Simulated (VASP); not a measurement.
# CdAg (P4/mmm) in VASP: notebook, part 2 of 2

VASP 6.6.1. Earlier steps stand in the parts before.

**4. Single point, PBEsol**

This run uses another cell than the first one, of 18.09 Å³/atom.

Input file INCAR:

```
SYSTEM = CdAg
PREC     = Accurate       ! precision mode
ENCUT    = 500            ! plane-wave cutoff, eV
EDIFF    = 1E-6           ! SCF threshold, eV
ISMEAR   = 1              ! smearing method
SIGMA    = 0.05           ! smearing width, eV
LREAL    = .False.        ! projectors in reciprocal space
LASPH    = .True.         ! aspherical terms in the spheres
NELM     = 120            ! most SCF steps
ALGO     = Normal         ! electronic algorithm
ISIF     = 2              ! what is computed and relaxed
LWAVE    = .False.        ! write WAVECAR
LCHARG   = .False.        ! write CHGCAR
GGA      = PS             ! functional
NBANDS   = 18             ! bands
GGA_COMPAT= .False.
```

Input file KPOINTS:

```
Automatic mesh
0
Gamma
  10 10 10
  0 0 0
```

Input file POSCAR:

```
CdAg
1.0
    3.3300000000      0.0000000000      0.0000000000
    0.0000000000      3.3300000000      0.0000000000
    0.0000000000      0.0000000000      3.2634000000
Cd Ag
1 1
Direct
    0.5000000000      0.5000000000      0.5000000000
    0.0000000000      0.0000000000      0.0000000000
```

Potentials or basis: VASP PAW PBE potentials, release 64 (Cd, Ag).

Run with:

```
> cat potpaw_PBE.64/Cd/POTCAR potpaw_PBE.64/Ag/POTCAR > POTCAR
> mpirun -np 1 vasp_std > vasp.out
```

OUTCAR:

```text
SYSTEM = CdAg
   PREC = Accurate
   ENCUT = 500
   EDIFF = 1E-6
   ISMEAR = 1
   LREAL = .False.
   LASPH = .True.
   NELM = 120
   ISIF = 2
   GGA = PS

 ion  position               nearest neighbor table
   1  0.500  0.500  0.500-   2 2.86   2 2.86   2 2.86   2 2.86   2 2.86   2 2.86   2 2.86   2 2.86

   2  0.000  0.000  0.000-   1 2.86   1 2.86   1 2.86   1 2.86   1 2.86   1 2.86   1 2.86   1 2.86

  LATTYP: Found a simple tetragonal cell.
 ALAT       =     3.3300000000
 C/A-ratio  =     0.9800000000

  Lattice vectors:

 A1 = (   3.3300000000,   0.0000000000,   0.0000000000)
 A2 = (   0.0000000000,   3.3300000000,   0.0000000000)
 A3 = (   0.0000000000,   0.0000000000,   3.2634000000)

Analysis of symmetry for initial positions (statically):
=====================================================================
 Subroutine PRICEL returns:
 Original cell was already a primitive cell.

 Routine SETGRP: Setting up the symmetry group for a
 simple tetragonal supercell.

 Subroutine GETGRP returns: Found 16 space group operations
 (whereof 16 operations were pure point group operations)
 out of a pool of 16 trial point group operations.

The static configuration has the point symmetry D_4h.

Analysis of symmetry for dynamics (positions and initial velocities):
=====================================================================
[... 155 lines left out ...]

  energy without entropy =       -4.64994842  energy(sigma->0) =       -4.64997953

 E-fermi :   5.9479     XC(G=0): -12.1406

 val. band max:        5.9451525822   @ k =   0.4000   0.4000   0.4000
 cond. band min:       5.9712575366   @ k =   0.3000   0.2000   0.4000
 fundamental gap:      0.0261049544
 Fermi energy:         5.9478829660

 k-point     1 :       0.0000    0.0000    0.0000
  band No.  band energies     occupation
      1      -3.5980      2.00000
      2      -3.5731      2.00000
      3      -3.1126      2.00000
      4      -2.8552      2.00000
      5      -2.8198      2.00000
      6      -2.8198      2.00000
[... 481 lines left out ...]
      5      -2.7837      2.00000
      6      -2.2788      2.00000
[... 10 lines left out ...]
     17      19.9663      0.00000
     18      20.3701      0.00000

 [... further k-points ...]
[... 5 lines left out ...]
  --------------------------------------------------------------------------------------
  -------------------------------------------------------------------------------------
  Total        0.2435289      0.2435289     -0.1897166      0.0000000      0.0000000      0.0000000
  in kB       10.7820739     10.7820739     -8.3995707      0.0000000      0.0000000      0.0000000
  external PRESSURE =       4.3881923 kB  Pullay stress =       0.0000000 kB

 VOLUME and BASIS-vectors are now :
 -----------------------------------------------------------------------------
  energy-cutoff  :      500.00
  volume of cell :       36.19
      direct lattice vectors                 reciprocal lattice vectors
     3.330000000  0.000000000  0.000000000     0.300300300  0.000000000  0.000000000
     0.000000000  3.330000000  0.000000000     0.000000000  0.300300300  0.000000000
     0.000000000  0.000000000  3.263400000     0.000000000  0.000000000  0.306428878

 POSITION                                       TOTAL-FORCE (eV/Angst)
 -----------------------------------------------------------------------------------
      1.66500      1.66500      1.63170         0.000000      0.000000      0.000000
      0.00000      0.00000      0.00000         0.000000      0.000000      0.000000
 -----------------------------------------------------------------------------------
    total drift:                                0.000000      0.000000     -0.000000

  FREE ENERGIE OF THE ION-ELECTRON SYSTEM (eV)
  ---------------------------------------------------
  free  energy   TOTEN  =        -4.6499950884 eV

  energy  without entropy=       -4.6499484211  energy(sigma->0) =       -4.64997953
```

OSZICAR:

```text
N       E                     dE             d eps       ncg     rms          rms(c)
DAV:   1     0.149780787872E+03    0.14978E+03   -0.11735E+04  4616   0.120E+03
DAV:   2    -0.207373160737E+01   -0.15185E+03   -0.14607E+03  4676   0.310E+02
DAV:   3    -0.511677805368E+01   -0.30430E+01   -0.30363E+01  5126   0.508E+01
DAV:   4    -0.512477052229E+01   -0.79925E-02   -0.79918E-02  4780   0.239E+00
DAV:   5    -0.512482795611E+01   -0.57434E-04   -0.57434E-04  4914   0.217E-01    0.698E+00
DAV:   6    -0.468313296795E+01    0.44169E+00   -0.15013E+00  4656   0.128E+01    0.439E+00
DAV:   7    -0.465746606152E+01    0.25667E-01   -0.41264E-02  4698   0.336E+00    0.273E+00
DAV:   8    -0.465020897275E+01    0.72571E-02   -0.88999E-03  4768   0.932E-01    0.436E-01
DAV:   9    -0.464998301835E+01    0.22595E-03   -0.11448E-03  4722   0.466E-01    0.917E-02
DAV:  10    -0.464999568965E+01   -0.12671E-04   -0.51723E-05  4888   0.965E-02    0.254E-02
DAV:  11    -0.464999499138E+01    0.69828E-06   -0.11379E-05  4750   0.576E-02    0.286E-03
DAV:  12    -0.464999508836E+01   -0.96984E-07   -0.37323E-07  2424   0.624E-03
   1 F= -.46499951E+01 E0= -.46499795E+01  d E =-.466672E-04
```

Run time: 32 s. Hardware: 1 thread of Intel Xeon 8481C, shared host; peak memory 0.2 GiB.

What came out:

```yaml
Free_energy: -4.6500 eV
Pressure: 0.4 GPa
Band_gap_on_the_k_mesh: zero (an odd number of electrons rules out a gap without spin polarisation)
```

Levels at points of the mesh, in eV from the Fermi level:
| k point | band 10 | band 11 | band 12 | band 13 | band 14 | band 15 |
| --- | --- | --- | --- | --- | --- | --- |
| (0.00, 0.00, 0.00) | -4.40 | -4.40 | 4.80 | 4.80 | 5.37 | 9.70 |
| (0.50, 0.00, 0.00) | -4.92 | -4.58 | -3.02 | 10.18 | 10.54 | 10.71 |
| (0.50, 0.50, 0.00) | -4.18 | -1.68 | -1.68 | 1.30 | 1.73 | 11.65 |
| (0.00, 0.00, 0.50) | -4.71 | -4.61 | -2.84 | 10.37 | 10.37 | 10.71 |
| (0.50, 0.00, 0.50) | -4.14 | -1.59 | -1.55 | 1.49 | 1.93 | 11.21 |
| (0.50, 0.50, 0.50) | -4.10 | 2.40 | 4.06 | 4.15 | 4.15 | 4.17 |

Caveat: the PAW data sets were made with another functional, which shifts forces and pressure a little.

**5. Summary**

```tsv
cell	gap on the mesh (eV)	pressure (GPa)
a = 3.330, b = 3.330, c = 3.230 Å, 2 atoms	none	1.5
a = 3.330, b = 3.330, c = 3.363 Å, 2 atoms	none	-2.3
a = 3.330, b = 3.330, c = 3.263 Å, 2 atoms	none	0.4
```

Alike in all rows: task single point; level PBEsol; potentials or basis VASP PAW PBE potentials, release 64 (Cd, Ag); no spin polarisation; k mesh 10 × 10 × 10; cutoff (eV) 500; smearing methfessel-paxton 0.05 eV.

Caveats: the PAW data sets were made with another functional, which shifts forces and pressure a little.

Total energies depend on the potentials used, so only differences within one code and one set of settings carry meaning.

The gap in the log of VASP goes by the Fermi energy; the results here count the filled bands.